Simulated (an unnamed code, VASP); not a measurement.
**Cross-check of HfS2 between VASP and the unnamed code**

Wanted: the spread between two codes on one cell, functional and k mesh. The cell is taken from a series of runs on this material, whose earlier steps may have relaxed, scaled, displaced or heated it; both programs get it as it stands.

Program: the unnamed code. Level of theory: plane waves, with VASP 6.6.1 beside it; zone-centre phonons at PBE. Results are calculated unless marked as measured.

**1. The starting structure**

It takes space group P-3m1 (No. 164, trigonal). The conventional cell has a = 3.647 Å, b = 3.647 Å, c = 6.614 Å, α = 90.00°, β = 90.00°, γ = 120.00°. Nearest to Hf lie 6 S at 2.55 Å. Nearest to S lie 3 Hf at 2.55 Å. Farther neighbours and most contacts between anions are not listed.

Structure file:

```cif
data_structure
_symmetry_space_group_name_H-M 'P 1'
_symmetry_Int_Tables_number 1
_cell_length_a 3.6470
_cell_length_b 3.6470
_cell_length_c 6.6137
_cell_angle_alpha 90.000
_cell_angle_beta 90.000
_cell_angle_gamma 120.000
_cell_volume 76.18
loop_
_atom_site_label
_atom_site_type_symbol
_atom_site_fract_x
_atom_site_fract_y
_atom_site_fract_z
_atom_site_occupancy
Hf1 Hf 0.00000 0.00000 0.00000 1
S2 S 0.66667 0.33333 0.78193 1
S3 S 0.33333 0.66667 0.21807 1
```

**2. VASP: zone-centre phonons, PBE**

Second derivatives magnify differences that forces hide, and they need a tight electronic threshold.

Lines of VASP's logs that name or quote its potential files are left out.

The input, INCAR:

```
SYSTEM = HfS2
PREC = Accurate
ENCUT = 400
EDIFF = 1E-08
NELM = 100
ISMEAR = 0
SIGMA = 0.01
LREAL = .FALSE.
ALGO = Normal
GGA = PE
NBANDS = 17
LASPH = .TRUE.
LORBIT = 11
LWAVE = .FALSE.
LCHARG = .FALSE.
KPAR = 2
ISIF = 2
IBRION = 8
LEPSILON = .TRUE.
```

The input, POSCAR:

```
HfS2
1.0
    3.6470469358      0.0000000000      0.0000000000
   -1.8235234679      3.1584352952      0.0000000000
    0.0000000000      0.0000000000      6.6137491155
Hf S
1 2
Direct
    0.0000000000      0.0000000000      0.0000000000
    0.6666666700      0.3333333300      0.7819322639
    0.3333333300      0.6666666700      0.2180677361
```

The input, KPOINTS:

```
Automatic mesh
0
Gamma
6 6 3
0 0 0
```

The projector-augmented-wave data sets are Hf_pv and S (PBE family, release 64).

The run is started by

```bash
> mpirun -np 2 vasp_std
```

Numbers of over 12 decimals in the logs are rounded to 6 here.

The program printed:

```text
[banner, memory and clock lines left out]
running    2 mpi-ranks, on    1 nodes
 distrk:  each k-point on    1 cores,    2 groups
 distr:  one band on    1 cores,    1 groups

 POSCAR found type information on POSCAR HfS
 POSCAR found :  2 types and       3 ions
 LDA part: xc-table for (Slater+PW92), standard interpolation
 POSCAR, INCAR and KPOINTS ok, starting setup
 FFT: planning ... GRIDC
 FFT: planning ... GRID_SOFT
 FFT: planning ... GRID
 WAVECAR not read
 entering main loop
       N       E                     dE             d eps       ncg     rms          rms(c)
DAV:   1     0.826856229782E+02    0.82686E+02   -0.94914E+03   594   0.915E+02
DAV:   2    -0.196405905895E+02   -0.10233E+03   -0.99265E+02   785   0.217E+02
DAV:   3    -0.247296285257E+02   -0.50890E+01   -0.50759E+01   767   0.437E+01
DAV:   4    -0.247999551047E+02   -0.70327E-01   -0.70263E-01   851   0.595E+00
DAV:   5    -0.248016459727E+02   -0.16909E-02   -0.16902E-02   800   0.841E-01    0.483E+01
DAV:   6    -0.230204901365E+02    0.17812E+01   -0.48883E+00   680   0.107E+01    0.363E+01
DAV:   7    -0.229886692792E+02    0.31821E-01   -0.17755E+00   737   0.766E+00    0.344E+00
DAV:   8    -0.229226877012E+02    0.65982E-01   -0.31138E-01   664   0.313E+00    0.180E+00
DAV:   9    -0.229199764433E+02    0.27113E-02   -0.27959E-02   803   0.102E+00    0.791E-01
DAV:  10    -0.229201075474E+02   -0.13110E-03   -0.32666E-03   725   0.299E-01    0.352E-01
DAV:  11    -0.229201927439E+02   -0.85196E-04   -0.15597E-04   769   0.864E-02    0.133E-01
DAV:  12    -0.229202025193E+02   -0.97754E-05   -0.31703E-05   712   0.320E-02    0.328E-02
DAV:  13    -0.229202071497E+02   -0.46305E-05   -0.10132E-05   669   0.179E-02    0.139E-02
DAV:  14    -0.229202076915E+02   -0.54176E-06   -0.13524E-06   801   0.764E-03    0.529E-03
DAV:  15    -0.229202077679E+02   -0.76381E-07   -0.86995E-08   755   0.180E-03    0.229E-03
DAV:  16    -0.229202078164E+02   -0.48493E-07   -0.47045E-08   680   0.123E-03    0.176E-03
DAV:  17    -0.229202077961E+02    0.20257E-07   -0.25116E-09   593   0.265E-04    0.971E-04
DAV:  18    -0.229202077961E+02   -0.47748E-11   -0.10238E-09   375   0.194E-04
   1 F= -.22920208E+02 E0= -.22920208E+02  d E =-.668115E-21
 Linear response reoptimize wavefunctions to high precision
DAV:   1    -0.229202078035E+02   -0.74224E-08   -0.15633E-10   450   0.886E-05
DAV:   2    -0.229202078035E+02   -0.14552E-10   -0.11269E-11   389   0.302E-05
 Linear response G [H, r] |phi>, progress :
  Direction:   1
       N       E                     dE             d eps       ncg     rms
RMM:   1    -0.767657825677E+02   -0.76766E+02    0.12233E+03   740   0.218E+02
RMM:   2    -0.887896260636E+02   -0.12024E+02   -0.62672E+01  1160   0.372E+01
RMM:   3    -0.891604623170E+02   -0.37084E+00   -0.43217E+00  1188   0.962E+00
RMM:   4    -0.891323564638E+02    0.28106E-01   -0.29589E-01  1244   0.263E+00
RMM:   5    -0.891311470654E+02    0.12094E-02   -0.42076E-02  1320   0.756E-01
RMM:   6    -0.891312371186E+02   -0.90053E-04   -0.52651E-03  1287   0.222E-01
RMM:   7    -0.891311114528E+02    0.12567E-03   -0.39395E-04  1310   0.692E-02
RMM:   8    -0.891311663289E+02   -0.54876E-04   -0.26394E-03  1320   0.232E-02
RMM:   9    -0.891311880385E+02   -0.21710E-04   -0.17390E-03  1299   0.925E-03
RMM:  10    -0.891311852869E+02    0.27516E-05   -0.11690E-03  1211   0.548E-03
RMM:  11    -0.891311865845E+02   -0.12976E-05   -0.11984E-03  1167   0.429E-03
RMM:  12    -0.891311864759E+02    0.10866E-06   -0.12544E-03  1123   0.396E-03
RMM:  13    -0.891311865600E+02   -0.84137E-07   -0.12787E-03  1060   0.384E-03
RMM:  14    -0.891311865558E+02    0.41845E-08   -0.12691E-03  1009   0.382E-03
RMM:  15    -0.891311866344E+02   -0.78599E-07   -0.13069E-03   946   0.381E-03
 Linear response G [H, r] |phi>, progress :
  Direction:   2
       N       E                     dE             d eps       ncg     rms
RMM:   1    -0.780454549752E+02   -0.78045E+02    0.11747E+03   736   0.216E+02
RMM:   2    -0.908745313050E+02   -0.12829E+02   -0.61456E+01  1152   0.367E+01
RMM:   3    -0.911427798905E+02   -0.26825E+00   -0.46730E+00  1201   0.100E+01
RMM:   4    -0.911338131387E+02    0.89668E-02   -0.29877E-01  1232   0.265E+00
RMM:   5    -0.911340019209E+02   -0.18878E-03   -0.41689E-02  1326   0.762E-01
RMM:   6    -0.911342445022E+02   -0.24258E-03   -0.59125E-03  1290   0.201E-01
RMM:   7    -0.911339003698E+02    0.34413E-03    0.19582E-03  1331   0.560E-02
RMM:   8    -0.911340627731E+02   -0.16240E-03   -0.20808E-04  1304   0.169E-02
RMM:   9    -0.911340599469E+02    0.28262E-05    0.20639E-04  1306   0.673E-03
RMM:  10    -0.911340590108E+02    0.93613E-06   -0.46141E-04  1213   0.379E-03
RMM:  11    -0.911340570719E+02    0.19389E-05   -0.71459E-06  1165   0.291E-03
RMM:  12    -0.911340553692E+02    0.17027E-05   -0.46236E-05  1106   0.267E-03
RMM:  13    -0.911340550374E+02    0.33180E-06    0.69848E-05  1043   0.259E-03
[...]
Linear response to external field, progress :
  Direction:   3
       N       E                     dE             d eps       ncg     rms          rms(c)
RMM:   1    -0.102931363893E+01   -0.10293E+01   -0.46955E+00  1241   0.530E+00
RMM:   2    -0.109379703505E+01   -0.64483E-01   -0.25692E-02  1010   0.886E-01    0.342E+00
[...]
force on displaced ion       1 direction 1 :  -3.183   0.000   0.000
 Born effective charge ion    1 direction 1 :   7.227   0.000   0.000
 Linear response progress:
  Degree of freedom:   2/  4
       N       E                     dE             d eps       ncg     rms          rms(c)
RMM:   1    -0.257035740329E+00   -0.25704E+00    0.36114E+00   687   0.116E+01
RMM:   2    -0.260030806698E+00   -0.29951E-02   -0.37293E-02   901   0.128E+00    0.427E-01
RMM:   3    -0.258802041114E+00    0.12288E-02   -0.21524E-03  1132   0.237E-01    0.213E-01
RMM:   4    -0.258152071730E+00    0.64997E-03   -0.22054E-04  1154   0.827E-02    0.142E-01
RMM:   5    -0.257573771530E+00    0.57830E-03   -0.23089E-04  1145   0.841E-02    0.207E-02
RMM:   6    -0.257597272164E+00   -0.23501E-04   -0.40026E-05  1198   0.213E-02    0.160E-02
RMM:   7    -0.257656789143E+00   -0.59517E-04   -0.13714E-05  1147   0.128E-02    0.842E-03
RMM:   8    -0.257638697565E+00    0.18092E-04   -0.23907E-06  1169   0.539E-03    0.430E-03
RMM:   9    -0.257639359959E+00   -0.66239E-06   -0.17786E-07  1282   0.210E-03    0.170E-03
RMM:  10    -0.257641833144E+00   -0.24732E-05   -0.51802E-07  1198   0.108E-03    0.493E-04
RMM:  11    -0.257642152420E+00   -0.31928E-06   -0.24254E-06  1252   0.459E-04    0.276E-04
RMM:  12    -0.257641696785E+00    0.45563E-06    0.17518E-06  1323   0.226E-04    0.247E-05
RMM:  13    -0.257641793835E+00   -0.97050E-07    0.27465E-07  1307   0.128E-04    0.365E-05
RMM:  14    -0.257641790401E+00    0.34343E-08    0.44016E-07  1373   0.874E-05    0.738E-06
RMM:  15    -0.257641798464E+00   -0.80629E-08   -0.56695E-08  1302   0.691E-05    0.109E-05
 first order change of Fermi-energy  -0.53468E-04
 force on displaced ion       1 direction 3 :   0.000  -0.000 -15.911
 Born effective charge ion    1 direction 3 :   0.000   0.000   1.443
 Linear response progress:
  Degree of freedom:   3/  4
       N       E                     dE             d eps       ncg     rms          rms(c)
RMM:   1    -0.103765435373E+00   -0.10377E+00    0.26885E-02  4729   0.193E+00
RMM:   2    -0.104586284629E+00   -0.82085E-03   -0.26128E-03  3192   0.313E-01    0.463E-01
RMM:   3    -0.105047708741E+00   -0.46142E-03   -0.40732E-04  3284   0.104E-01    0.275E-01
RMM:   4    -0.105847057586E+00   -0.79935E-03   -0.36202E-04  3216   0.945E-02    0.269E-02
RMM:   5    -0.105658957486E+00    0.18810E-03   -0.25497E-05  3340   0.262E-02    0.152E-02
RMM:   6    -0.105650602630E+00    0.83549E-05   -0.23358E-06  3561   0.724E-03    0.732E-03
RMM:   7    -0.105689471281E+00   -0.38869E-04   -0.14150E-06  3238   0.428E-03    0.197E-03
RMM:   8    -0.105675631110E+00    0.13840E-04   -0.48209E-07  3137   0.165E-03    0.832E-04
RMM:   9    -0.105675930305E+00   -0.29919E-06   -0.10630E-06  3656   0.547E-04    0.111E-04
RMM:  10    -0.105676416325E+00   -0.48602E-06   -0.84697E-07  3490   0.206E-04    0.545E-05
RMM:  11    -0.105676316743E+00    0.99582E-07   -0.10502E-06  3787   0.125E-04    0.300E-05
RMM:  12    -0.105676367121E+00   -0.50378E-07   -0.11524E-06  3678   0.918E-05    0.352E-05
RMM:  13    -0.105676410695E+00   -0.43574E-07   -0.10924E-06  3802   0.809E-05    0.417E-06
RMM:  14    -0.105676402062E+00    0.86334E-08   -0.10973E-06  3506   0.781E-05    0.163E-05
RMM:  15    -0.105676399627E+00    0.24344E-08   -0.11129E-06  3699   0.770E-05    0.390E-06
RMM:  16    -0.105676400648E+00   -0.10205E-08   -0.11173E-06  3158   0.766E-05    0.220E-06
RMM:  17    -0.105676401132E+00   -0.48396E-09   -0.11158E-06  3080   0.765E-05    0.137E-06
RMM:  18    -0.105676401359E+00   -0.22671E-09   -0.11150E-06  3057   0.765E-05    0.427E-07
RMM:  19    -0.105676401302E+00    0.56600E-10   -0.11160E-06  3075   0.765E-05    0.252E-07
RMM:  20    -0.105676401436E+00   -0.13446E-09   -0.11147E-06  3093   0.765E-05    0.158E-07
RMM:  21    -0.105676401263E+00    0.17378E-09   -0.11153E-06  3103   0.765E-05    0.121E-07
RMM:  22    -0.105676401348E+00   -0.84957E-10   -0.11142E-06  3108   0.765E-05    0.863E-08
 first order change of Fermi-energy  -0.10445E-04
 force on displaced ion       2 direction 1 :  -4.541   0.000  -0.001
 Born effective charge ion    2 direction 1 :  -3.802   0.000   0.000
 Linear response progress:
  Degree of freedom:   4/  4
       N       E                     dE             d eps       ncg     rms          rms(c)
RMM:   1    -0.128126979086E+00   -0.12813E+00    0.19812E-02  1410   0.189E+00
RMM:   2    -0.126808763364E+00    0.13182E-02   -0.23720E-03   960   0.297E-01    0.553E-01
RMM:   3    -0.126965499710E+00   -0.15674E-03   -0.64542E-04   958   0.942E-02    0.299E-01
RMM:   4    -0.127233626233E+00   -0.26813E-03   -0.22245E-04  1014   0.498E-02    0.654E-02
RMM:   5    -0.127221033258E+00    0.12593E-04   -0.57207E-06  1022   0.176E-02    0.141E-02
RMM:   6    -0.127194130091E+00    0.26903E-04   -0.63170E-06  1000   0.554E-03    0.702E-03
RMM:   7    -0.127189513840E+00    0.46163E-05   -0.26981E-06  1049   0.248E-03    0.170E-03
RMM:   8    -0.127198387982E+00   -0.88741E-05   -0.50146E-07  1025   0.108E-03    0.430E-04
RMM:   9    -0.127197961943E+00    0.42604E-06    0.18575E-07  1053   0.324E-04    0.264E-04
RMM:  10    -0.127197228272E+00    0.73367E-06   -0.53386E-08  1018   0.211E-04    0.134E-04
RMM:  11    -0.127197354677E+00   -0.12641E-06   -0.15766E-07  1077   0.886E-05    0.707E-05
RMM:  12    -0.127197476317E+00   -0.12164E-06   -0.25241E-07  1053   0.635E-05    0.196E-05
RMM:  13    -0.127197393448E+00    0.82868E-07   -0.23413E-07  1096   0.467E-05    0.123E-05
RMM:  14    -0.127197408670E+00   -0.15222E-07   -0.30660E-07  1109   0.417E-05    0.302E-06
RMM:  15    -0.127197408634E+00    0.36316E-10   -0.26859E-07   998   0.392E-05    0.232E-06
RMM:  16    -0.127197407889E+00    0.74509E-09   -0.24704E-07   888   0.390E-05    0.746E-07
RMM:  17    -0.127197407550E+00    0.33916E-09   -0.24449E-07   829   0.390E-05    0.531E-07
RMM:  18    -0.127197407965E+00   -0.41511E-09   -0.24609E-07   825   0.390E-05    0.264E-07
RMM:  19    -0.127197408046E+00   -0.80948E-10   -0.23048E-07   826   0.390E-05    0.167E-07
RMM:  20    -0.127197408217E+00   -0.17122E-09   -0.23227E-07   830   0.390E-05    0.133E-07
RMM:  21    -0.127197408063E+00    0.15409E-09   -0.22369E-07   834   0.390E-05    0.690E-08
 first order change of Fermi-energy   0.24899E+01
 force on displaced ion       2 direction 3 :   0.000  -0.000  -9.866
 Born effective charge ion    2 direction 3 :   0.000   0.000  -0.724
 Born effective charges drift removed
 Linear response finished
```

Hardware: 2 MPI ranks of AMD EPYC 7R43 (Zen 3), shared host.

(Part 1 of 3 ends here.)

[Lines on the potential files, build, host, timing and source positions are cut from VASP's logs without a mark.]

[Logs are printed without paths, hosts, clocks, repeated set-up lines and the standing remarks that a program may print on its own settings, such as how far it seeks lower states.]

[Hosts, paths, dates, database ids (printed as entryN), source tags and the programs' standing remarks are cut or masked in the printed files.]
